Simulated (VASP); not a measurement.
# YSi2 (P6/mmm) in VASP: notebook, part 2 of 2

VASP 6.6.1. The steps go on from the part before.

### 3 Single point, PBEsol (equal xx and yy strain of -1 %)

File INCAR:

```
PREC     = Accurate       # precision mode
ENCUT    = 520            # plane-wave cutoff, eV
EDIFF    = 1E-6           # SCF threshold, eV
ISMEAR   = -1             # smearing method
SIGMA    = 0.05           # smearing width, eV
LREAL    = F              # projectors in reciprocal space
LASPH    = T              # aspherical terms in the spheres
NELM     = 60             # most SCF steps
ALGO     = Normal         # electronic algorithm
ISIF     = 2              # what is computed and relaxed
LWAVE    = F              # write WAVECAR
LCHARG   = T              # write CHGCAR
GGA      = PS             # functional
LELF     = T              # ELF
LVHAR    = T            
NBANDS   = 16             # bands
```

File KPOINTS:

```
Automatic mesh
0
Gamma
  12 12 10
```

File POSCAR:

```
YSi2
1.0
    3.7917011590      0.0000000000      0.0000000000
   -1.8958505794      3.2837095272      0.0000000000
    0.0000000000      0.0000000000      4.1400000000
Y Si
1 2
Direct
    0.0000000000      0.0000000000      0.0000000000
    0.3333333333      0.6666666667      0.5000000000
    0.6666666667      0.3333333333      0.5000000000
```

Potentials or basis: VASP PAW PBE potentials, release 64 (Y_sv, Si).

On the command line:

```bash
> cat potpaw_PBE.64/Y_sv/POTCAR potpaw_PBE.64/Si/POTCAR > POTCAR
> mpirun -np 1 vasp_std > vasp.out
```

OUTCAR:

```text
PREC = Accurate
   ENCUT = 520
   EDIFF = 1E-6
   ISMEAR = -1
   LREAL = F
   LASPH = T
   NELM = 60
   ISIF = 2
   GGA = PS

 ion  position               nearest neighbor table
   1  0.000  0.000  0.000-   2 3.01   3 3.01   2 3.01   3 3.01   2 3.01   2 3.01   3 3.01   3 3.01
                             3 3.01   3 3.01   2 3.01   2 3.01
   2  0.333  0.667  0.500-   3 2.19   3 2.19   3 2.19   1 3.01   1 3.01   1 3.01   1 3.01   1 3.01
                             1 3.01
   3  0.667  0.333  0.500-   2 2.19   2 2.19   2 2.19   1 3.01   1 3.01   1 3.01   1 3.01   1 3.01
                             1 3.01

  LATTYP: Found a hexagonal cell.
 ALAT       =     3.7917011590
 C/A-ratio  =     1.0918581994

  Lattice vectors:

 A1 = (   3.7917011590,   0.0000000000,   0.0000000000)
 A2 = (  -1.8958505794,   3.2837095272,   0.0000000000)
 A3 = (   0.0000000000,   0.0000000000,   4.1400000000)

Analysis of symmetry for initial positions (statically):
=====================================================================
 Subroutine PRICEL returns:
 Original cell was already a primitive cell.

 Routine SETGRP: Setting up the symmetry group for a
 hexagonal supercell.
[... 164 lines left out ...]
  free energy    TOTEN  =       -19.77023220 eV

  energy without entropy =      -19.75644909  energy(sigma->0) =      -19.76334065

 E-fermi :   8.0615     XC(G=0): -11.0784

 val. band max:        8.0553107104   @ k =   0.0833   0.0833   0.5000
 cond. band min:       8.0731048484   @ k =   0.2500   0.0833   0.5000
 fundamental gap:      0.0177941380
 Fermi energy:         8.0615361982

 k-point     1 :       0.0000    0.0000    0.0000
  band No.  band energies     occupation
      1     -34.3445      2.00000
      2     -14.5040      2.00000
      3     -14.3077      2.00000
      4     -14.3077      2.00000
      5      -5.0570      2.00000
      6       4.6943      2.00000
[... 433 lines left out ...]
      3     -14.4718      2.00000
      4     -14.3629      2.00000
      5      -3.4936      2.00000
      6       0.5638      2.00000
[... 8 lines left out ...]
     15      13.3587      0.00000
     16      14.1383      0.00000

 [... further k-points ...]
[... 5 lines left out ...]
  --------------------------------------------------------------------------------------
  -------------------------------------------------------------------------------------
  Total        6.3500881      6.3500881     -0.3834065      0.0000000      0.0000000      0.0000000
  in kB      197.3745529    197.3745529    -11.9171088      0.0000000      0.0000000      0.0000000
  external PRESSURE =     127.6106657 kB  Pullay stress =       0.0000000 kB

 VOLUME and BASIS-vectors are now :
 -----------------------------------------------------------------------------
  energy-cutoff  :      520.00
  volume of cell :       51.55
      direct lattice vectors                 reciprocal lattice vectors
     3.791701159  0.000000000  0.000000000     0.263733865  0.152266818  0.000000000
    -1.895850579  3.283709527  0.000000000     0.000000000  0.304533635  0.000000000
     0.000000000  0.000000000  4.140000000     0.000000000  0.000000000  0.241545894

 POSITION                                       TOTAL-FORCE (eV/Angst)
 -----------------------------------------------------------------------------------
      0.00000      0.00000      0.00000         0.000000      0.000000     -0.000000
     -0.00000      2.18914      2.07000         0.000000      0.000000     -0.000000
      1.89585      1.09457      2.07000        -0.000000      0.000000      0.000000
 -----------------------------------------------------------------------------------
    total drift:                               -0.000000      0.000000      0.000000

  FREE ENERGIE OF THE ION-ELECTRON SYSTEM (eV)
  ---------------------------------------------------
  free  energy   TOTEN  =       -19.7702322037 eV

  energy  without entropy=      -19.7564490867  energy(sigma->0) =      -19.76334065
```

stdout:

```text
POSCAR found type information on POSCAR Y Si
 POSCAR found :  2 types and       3 ions
 scaLAPACK will be used
 -----------------------------------------------------------------------------
|                                                                             |
|                                                                             |
|     You enforced a specific xc type in the INCAR file but a different       |
|     I HOPE YOU KNOW WHAT YOU ARE DOING!                                     |
|                                                                             |
 -----------------------------------------------------------------------------

 LDA part: xc-table for (Slater+PW92), standard interpolation
 POSCAR, INCAR and KPOINTS ok, starting setup
 FFT: planning ... GRIDC
 FFT: planning ... GRID_SOFT
 FFT: planning ... GRID
 WAVECAR not read
 entering main loop
```

Wall time 1.8 min (1 thread of Oxide Virtual Turin-like, shared host); peak memory 0.22 GiB.

What came out:

* Free energy: -19.7702 eV
* Pressure: 12.8 GPa
* Band gap on the k mesh: zero (an odd number of electrons rules out a gap without spin polarisation)

Caveat: the cell differs from its parent crystal (equal xx and yy strain of -1 %); the stress differs along the axes, from -1 to 20 GPa; the PAW data sets were made with another functional, which shifts forces and pressure a little.

### 4 Single point, PBEsol (16.48 Å³/atom)

This run uses another cell than the first one, of 16.48 Å³/atom.

File INCAR:

```
ALGO     = Normal         # electronic algorithm
EDIFF    = 1E-7           # SCF threshold, eV
ENCUT    = 520            # plane-wave cutoff, eV
GGA      = PS             # functional
ISIF     = 2              # what is computed and relaxed
ISMEAR   = -1             # smearing method
LASPH    = T              # aspherical terms in the spheres
LCHARG   = F              # write CHGCAR
LREAL    = F              # projectors in reciprocal space
LWAVE    = F              # write WAVECAR
NBANDS   = 16             # bands
NELM     = 100            # most SCF steps
PREC     = Accurate       # precision mode
SIGMA    = 0.05           # smearing width, eV
```

File KPOINTS:

```
k-points
0
Gamma
  12 12 10
```

File POSCAR:

```
YSi2
1.0
    3.7518159432      0.0000000000      0.0000000000
   -1.8759079715      3.2491679171      0.0000000000
    0.0000000000      0.0000000000      4.0554864901
Y Si
1 2
Direct
    0.0000000000      0.0000000000      0.0000000000
    0.3333333333      0.6666666667      0.5000000000
    0.6666666667      0.3333333333      0.5000000000
```

On the command line:

```bash
> cat potpaw_PBE.64/Y_sv/POTCAR potpaw_PBE.64/Si/POTCAR > POTCAR
> mpirun -np 1 vasp_std > vasp.out
```

Run time: 65 s. Hardware: 1 thread of Oxide Virtual Turin-like, shared host; peak memory 0.21 GiB.

It converged, with:

| Quantity | Value |
| --- | --- |
| Free energy | -19.6071 eV |
| Pressure | 19.2 GPa |
| Band gap on the k mesh | zero (an odd number of electrons rules out a gap without spin polarisation) |

Stress tensor (GPa, compression positive):
```
26.84  0.00  0.00
 0.00 26.84  0.00
 0.00  0.00  3.97
```

Levels at points of the mesh, in eV from the Fermi level:
```tsv
k point	band 5	band 6	band 7	band 8	band 9	band 10	band 11	band 12	band 13	band 14
(0.00, 0.00, 0.00)	-13.32	-3.47	-3.47	-3.21	-2.24	0.51	1.22	1.22	2.65	2.65
(0.50, 0.00, 0.00)	-10.32	-9.47	-4.23	-3.56	-2.88	0.39	1.21	2.42	2.91	3.99
(0.00, 0.00, 0.50)	-12.18	-6.80	-2.68	-2.68	-1.05	-1.05	0.58	0.58	1.73	2.25
(0.50, 0.00, 0.50)	-10.80	-8.40	-4.97	-3.79	-3.34	-0.25	2.82	4.49	4.54	4.57
```

Caveat: the stress differs along the axes, from 4 to 27 GPa; the PAW data sets were made with another functional, which shifts forces and pressure a little.

### 5 Overview

```csv
cell,gap on the mesh (eV),pressure (GPa)
"a = 3.753, b = 3.753, c = 4.140 Å, angles 90.0, 90.0, 120.0°, 3 atoms",none,16.5
"a = 3.792, b = 3.792, c = 4.140 Å, angles 90.0, 90.0, 120.0°, 3 atoms",none,12.8
"a = 3.752, b = 3.752, c = 4.055 Å, angles 90.0, 90.0, 120.0°, 3 atoms",none,19.2
```

Alike in all rows: task single point; level PBEsol; potentials or basis VASP PAW PBE potentials, release 64 (Y_sv, Si); no spin polarisation; k mesh 12 × 12 × 10; cutoff (eV) 520; smearing fermi-dirac 0.05 eV.

Caveats: the PAW data sets were made with another functional, which shifts forces and pressure a little; the stress differs along the axes, from -0 to 25 GPa (at least some runs); the stress differs along the axes, from -1 to 20 GPa (at least some runs); the stress differs along the axes, from 4 to 27 GPa (at least some runs).

Absolute energies hang on the potentials; compare differences alone.

The gap in the log of VASP goes by the Fermi energy; the results here count the filled bands.